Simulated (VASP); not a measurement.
# BaTaCuO5 (P4mm) in VASP: reference runs

How does BaTaCuO5 come out in PBE? The cell is run as given and disturbed.

Program: VASP 6.6.1. These are calculated values, not measurements. Logs are shortened: lines on timing, memory, paths and dates and some standing lists are left out, and cuts for length are marked.

## Step 1: Starting point

It takes space group P4mm (No. 99, tetragonal). Conventional cell: a = 3.805 Å, b = 3.805 Å, c = 9.173 Å, α = 90.00°, β = 90.00°, γ = 90.00°. Around Ta (site symmetry 4mm) lie 5 O at 1.87 to 1.95 Å. Ba (site symmetry 4mm) is surrounded by 8 O at 2.68 to 2.90 Å. Around Cu (site symmetry 4mm) lie 4 O at 1.94 Å. O (site symmetry 4mm) is surrounded by 1 Ta at 1.87 Å. O (site symmetry 2mm) has 2 Cu at 1.94 Å as nearest neighbours. Around O (site symmetry 2mm) lie 2 Ta at 1.95 Å.

The cell comes from a database or a generator and needn't be the stable form of this composition.

## Step 2: Single point, PBE

File INCAR:

```
SYSTEM = BaTaCuO5
  PREC = Accurate
  ENCUT = 520
  EDIFF = 1E-7
  ISMEAR = -1
  SIGMA = 0.05
  LREAL = .FALSE.
  LASPH = .TRUE.
  NELM = 80
  ALGO = Normal
  ISIF = 2
  LWAVE = .FALSE.
  LCHARG = .FALSE.
  GGA = PE
  NBANDS = 41
```

File KPOINTS:

```
Automatic mesh
0
G
  7 7 3
  0 0 0
```

File POSCAR:

```
BaTaCuO5
1.0
    3.8053350000      0.0000000000      0.0000000000
    0.0000000000      3.8053350000      0.0000000000
    0.0000000000      0.0000000000      9.1728540000
Ta Ba Cu O
1 1 1 5
Direct
    0.0000000000      0.0000000000      0.7083950000
    0.5000000000      0.5000000000      0.0293030000
    0.0000000000      0.0000000000      0.2753060000
    0.0000000000      0.0000000000      0.9122970000
    0.0000000000      0.5000000000      0.2356750000
    0.5000000000      0.0000000000      0.2356750000
    0.0000000000      0.5000000000      0.6636100000
    0.5000000000      0.0000000000      0.6636100000
```

Potentials or basis: VASP PAW PBE potentials, release 64 (Ta_pv, Ba_sv, Cu, O).

Run with:

```
cat potpaw_PBE.64/Ta_pv/POTCAR potpaw_PBE.64/Ba_sv/POTCAR potpaw_PBE.64/Cu/POTCAR potpaw_PBE.64/O/POTCAR > POTCAR
mpirun -np 1 vasp_std > vasp.out
```

OUTCAR:

```text
SYSTEM = BaTaCuO5
   PREC = Accurate
   ENCUT = 520
   EDIFF = 1E-7
   ISMEAR = -1
   LREAL = .FALSE.
   LASPH = .TRUE.
   NELM = 80
   ISIF = 2
   GGA = PE

 ion  position               nearest neighbor table
   1  0.000  0.000  0.708-   4 1.87   7 1.95   8 1.95   7 1.95   8 1.95   2 3.99   2 3.99   2 3.99
                             2 3.99
   2  0.500  0.500  0.029-   5 2.68   6 2.68   6 2.68   5 2.68   4 2.90   4 2.90   4 2.90   4 2.90
                             3 3.51   3 3.51   3 3.51   3 3.51   1 3.99   1 3.99   1 3.99   1 3.99
   3  0.000  0.000  0.275-   5 1.94   6 1.94   5 1.94   6 1.94   2 3.51   2 3.51   2 3.51   2 3.51

   4  0.000  0.000  0.912-   1 1.87   2 2.90   2 2.90   2 2.90   2 2.90
   5  0.000  0.500  0.236-   3 1.94   3 1.94   2 2.68   2 2.68
   6  0.500  0.000  0.236-   3 1.94   3 1.94   2 2.68   2 2.68
   7  0.000  0.500  0.664-   1 1.95   1 1.95
   8  0.500  0.000  0.664-   1 1.95   1 1.95

  LATTYP: Found a simple tetragonal cell.
 ALAT       =     3.8053350000
 C/A-ratio  =     2.4105246976

  Lattice vectors:

 A1 = (   3.8053350000,   0.0000000000,   0.0000000000)
 A2 = (   0.0000000000,   3.8053350000,   0.0000000000)
 A3 = (   0.0000000000,   0.0000000000,   9.1728540000)

Analysis of symmetry for initial positions (statically):
=====================================================================
 Subroutine PRICEL returns:
 Original cell was already a primitive cell.

 Routine SETGRP: Setting up the symmetry group for a
 simple tetragonal supercell.

 Subroutine GETGRP returns: Found  8 space group operations
 (whereof  8 operations were pure point group operations)
 out of a pool of 16 trial point group operations.

The static configuration has the point symmetry C_4v.

Analysis of symmetry for dynamics (positions and initial velocities):
=====================================================================
 Subroutine PRICEL returns:
 Original cell was already a primitive cell.

 Routine SETGRP: Setting up the symmetry group for a
 simple tetragonal supercell.

 Subroutine GETGRP returns: Found  8 space group operations
 (whereof  8 operations were pure point group operations)
 out of a pool of 16 trial point group operations.

The dynamic configuration has the point symmetry C_4v.

 Subroutine INISYM returns: Found  8 space group operations
 (whereof  8 operations are pure point group operations),
 and found     1 'primitive' translations

----------------------------------------------------------------------------------------

[... 105 lines left out ...]
   ISIF   =      2    stress and relaxation
   ISYM   =      2    0-nonsym 1-usesym 2-fastsym
   POTIM  = 0.5000    time-step for ionic-motion
   TEBEG  =    0.0;   TEEND  =   0.0 temperature during run
   PSTRESS=    0.0 pullay stress
   NELECT =      62.0000    total number of electrons
   NUPDOWN=      -1.0000    fix difference up-down
   EMIN   =  10.00;   EMAX   =-10.00  energy-range for DOS
   EFERMI =   0.00;   METHOD = LEGACY
   ISMEAR =    -1;   SIGMA  =   0.05  broadening in eV -4-tet -1-fermi 0-gaus
   EFERMI_NEDOS =   21; number of points for ismear=-14 and -15
   IALGO  =     38    algorithm
   IMIX   =      4    mixing-type and parameters
     AMIX     =   0.40;   BMIX     =  1.00
     AMIX_MAG =   1.60;   BMIX_MAG =  1.00
  volume/ion in A,a.u.               =      16.60       112.05
  Fermi-wavevector in a.u.,A,eV,Ry     =   1.269917  2.399795 21.941965  1.612689
  Thomas-Fermi vector in A             =   2.402932
   LORBIT       =      0    0 simple, 1 ext, 2 COOP (PROOUT), +10 PAW based schemes
   GGA     = PE    functional components
   LHFCALC =     F    Hartree Fock is set to
   AEXX    =    0.0000 exact exchange contribution
   IVDW    =     0    specifies the selected vdW correction
   LEPSILON=     F    determine dielectric tensor
   LRPA    =     F    only Hartree local field effects (RPA)
 non-spin polarized calculation
  energy-cutoff  :      520.00
  volume of cell :      132.83
 maximum number of plane-waves:      3595
   NGX = 15   NGY = 15   NGZ = 35

 number of electron      61.9999963 magnetization

 Free energy of the ion-electron system (eV)
  ---------------------------------------------------
  ext. energy  EPLUGINS =         0.00000000
  ---------------------------------------------------
  free energy    TOTEN  =       -58.04093419 eV

  energy without entropy =      -58.01026691  energy(sigma->0) =      -58.02560055

 E-fermi :   1.0295     XC(G=0):  -9.3573

 val. band max:        1.0192575847   @ k =   0.4286   0.2857   0.3333
 cond. band min:       1.0578110388   @ k =   0.2857   0.0000   0.0000
 fundamental gap:      0.0385534541
 Fermi energy:         1.0295185010

 k-point     1 :       0.0000    0.0000    0.0000
  band No.  band energies     occupation
      1     -33.6474      2.00000
      2     -33.3979      2.00000
      3     -33.3979      2.00000
      4     -24.8351      2.00000
      5     -16.9099      2.00000
      6     -16.3508      2.00000
[... 869 lines left out ...]
     40       8.4909      0.00000
     41       8.8438      0.00000

------------------------ aborting loop because EDIFF is reached ----------------------------------------

  FORCE on cell =-STRESS in cart. coord.  units (eV):
  Direction    XX          YY          ZZ          XY          YZ          ZX
  --------------------------------------------------------------------------------------
  -------------------------------------------------------------------------------------
  Total       -0.1267733     -0.1267733     -0.3795246      0.0000000     -0.0000000      0.0000000
  in kB       -1.5291436     -1.5291436     -4.5778365      0.0000000     -0.0000000      0.0000000
  external PRESSURE =      -2.5453745 kB  Pullay stress =       0.0000000 kB

 VOLUME and BASIS-vectors are now :
 -----------------------------------------------------------------------------
  energy-cutoff  :      520.00
  volume of cell :      132.83
      direct lattice vectors                 reciprocal lattice vectors
     3.805335000  0.000000000  0.000000000     0.262788953  0.000000000  0.000000000
     0.000000000  3.805335000  0.000000000     0.000000000  0.262788953  0.000000000
     0.000000000  0.000000000  9.172854000     0.000000000  0.000000000  0.109017324

 POSITION                                       TOTAL-FORCE (eV/Angst)
 -----------------------------------------------------------------------------------
      0.00000      0.00000      6.49800        -0.000000      0.000000      0.130306
      1.90267      1.90267      0.26879        -0.000000     -0.000000      0.064842
      0.00000      0.00000      2.52534        -0.000000      0.000000     -0.018446
      0.00000      0.00000      8.36837        -0.000000      0.000000     -0.121561
      0.00000      1.90267      2.16181         0.000000      0.000000     -0.079284
      1.90267      0.00000      2.16181        -0.000000      0.000000     -0.079284
      0.00000      1.90267      6.08720        -0.000000     -0.000000      0.051714
      1.90267      0.00000      6.08720        -0.000000      0.000000      0.051714
 -----------------------------------------------------------------------------------
    total drift:                               -0.000000     -0.000000      0.001145

  FREE ENERGIE OF THE ION-ELECTRON SYSTEM (eV)
  ---------------------------------------------------
  free  energy   TOTEN  =       -58.0409341914 eV

  energy  without entropy=      -58.0102669060  energy(sigma->0) =      -58.02560055
```

stdout:

```text
POSCAR found type information on POSCAR TaBaCuO
 POSCAR found :  4 types and       8 ions
 scaLAPACK will be used
 LDA part: xc-table for (Slater+PW92), standard interpolation
 POSCAR, INCAR and KPOINTS ok, starting setup
 FFT: planning ... GRIDC
 FFT: planning ... GRID_SOFT
 FFT: planning ... GRID
 WAVECAR not read
 entering main loop
```

Run time: 2.4 min. Hardware: 1 thread of Intel Xeon Platinum 8488C (Sapphire Rapids), shared host; peak memory 0.29 GiB.

What came out:

| Item | Value |
| --- | --- |
| Free energy | -58.0409 eV |
| Pressure | -0.3 GPa |
| Largest force | 0.130 eV/Å |
| Band gap on the k mesh | none (metal or under the smearing width) |

Forces in eV/Å, atoms in the order of the input:
```
Ta   0.000  0.000  0.130
Ba   0.000  0.000  0.065
Cu   0.000  0.000 -0.018
O    0.000  0.000 -0.122
O    0.000  0.000 -0.079
O    0.000  0.000 -0.079
O    0.000  0.000  0.052
O    0.000  0.000  0.052
```

Levels at points of the mesh, in eV from the Fermi level:
```
           k point  band 29  band 30  band 31  band 32  band 33  band 34
(0.00, 0.00, 0.00)    -0.99    -0.52    -0.32    -0.32     2.29     3.47
```

Caveat: the run has no spin polarisation; semilocal functionals often make such compounds metallic where correlation or magnetic order opens a gap, which also shifts bond lengths. With open d or f shells a metallic result of PBE can be an artefact of self-interaction; +U or a hybrid may open a gap.

## Step 3: Single point, PBE (atoms moved at random, drawn with an rms of 0.05 Å)

File INCAR:

```
  PREC = Accurate
  ENCUT = 520
  EDIFF = 1E-7
  ISMEAR = -1
  SIGMA = 0.05
  LREAL = False
  LASPH = True
  NELM = 100
  ALGO = Normal
  ISIF = 2
  LWAVE = False
  LCHARG = False
  GGA = PE
  NBANDS = 41
```

File KPOINTS:

```
Automatic mesh
0
Gamma
  7 7 3
```

File POSCAR:

```
BaTaCuO5
1.0
    3.8053350000      0.0000000000      0.0000000000
    0.0000000000      3.8053350000      0.0000000000
    0.0000000000      0.0000000000      9.1728540000
Ta Ba Cu O
1 1 1 5
Direct
   -0.0001960000     -0.0076750000      0.7120390000
    0.5044650000      0.5038680000      0.0287920000
    0.0094400000     -0.0091930000      0.2752540000
   -0.0000090000     -0.0067190000      0.9115180000
    0.0016490000      0.4922750000      0.2398380000
    0.4973730000      0.0074580000      0.2366200000
    0.0120200000      0.4958670000      0.6660200000
    0.4929650000     -0.0061160000      0.6665930000
```

Potentials or basis: VASP PAW PBE potentials, release 64 (Ta_pv, Ba_sv, Cu, O).

Run with:

```
cat potpaw_PBE.64/Ta_pv/POTCAR potpaw_PBE.64/Ba_sv/POTCAR potpaw_PBE.64/Cu/POTCAR potpaw_PBE.64/O/POTCAR > POTCAR
mpirun -np 1 vasp_std > vasp.out
```

It took 9.1 min on 1 thread of Intel Xeon Platinum 8488C (Sapphire Rapids), shared host; peak memory 0.51 GiB.

Results (log left out):

| Item | Value |
| --- | --- |
| Free energy | -57.9757 eV |
| Pressure | 0.7 GPa |
| Largest force | 1.397 eV/Å |
| Band gap on the k mesh | none (metal or under the smearing width) |

Forces on the atoms (eV/Å):
```
Ta  -0.386  0.178 -1.330
Ba  -0.055 -0.103  0.332
Cu  -0.378  0.047  0.147
O   -0.010  0.046  1.185
O   -0.052  0.111 -0.326
O    0.449 -0.127 -0.256
O   -0.386 -0.207  0.140
O    0.817  0.056  0.108
```

Stress tensor (GPa, compression positive):
```
 0.32  0.02 -0.52
 0.02  0.01  0.03
-0.52  0.03  1.85
```

Levels at points of the mesh, in eV from the Fermi level:
| k point | band 29 | band 30 | band 31 | band 32 | band 33 | band 34 |
| --- | --- | --- | --- | --- | --- | --- |
| (0.00, 0.00, 0.00) | -0.99 | -0.59 | -0.35 | -0.29 | 2.30 | 3.47 |

Caveat: the run has no spin polarisation; semilocal functionals often make such compounds metallic where correlation or magnetic order opens a gap, which also shifts bond lengths. The run has no spin-orbit coupling, so splittings on Ba, Ta are missing.
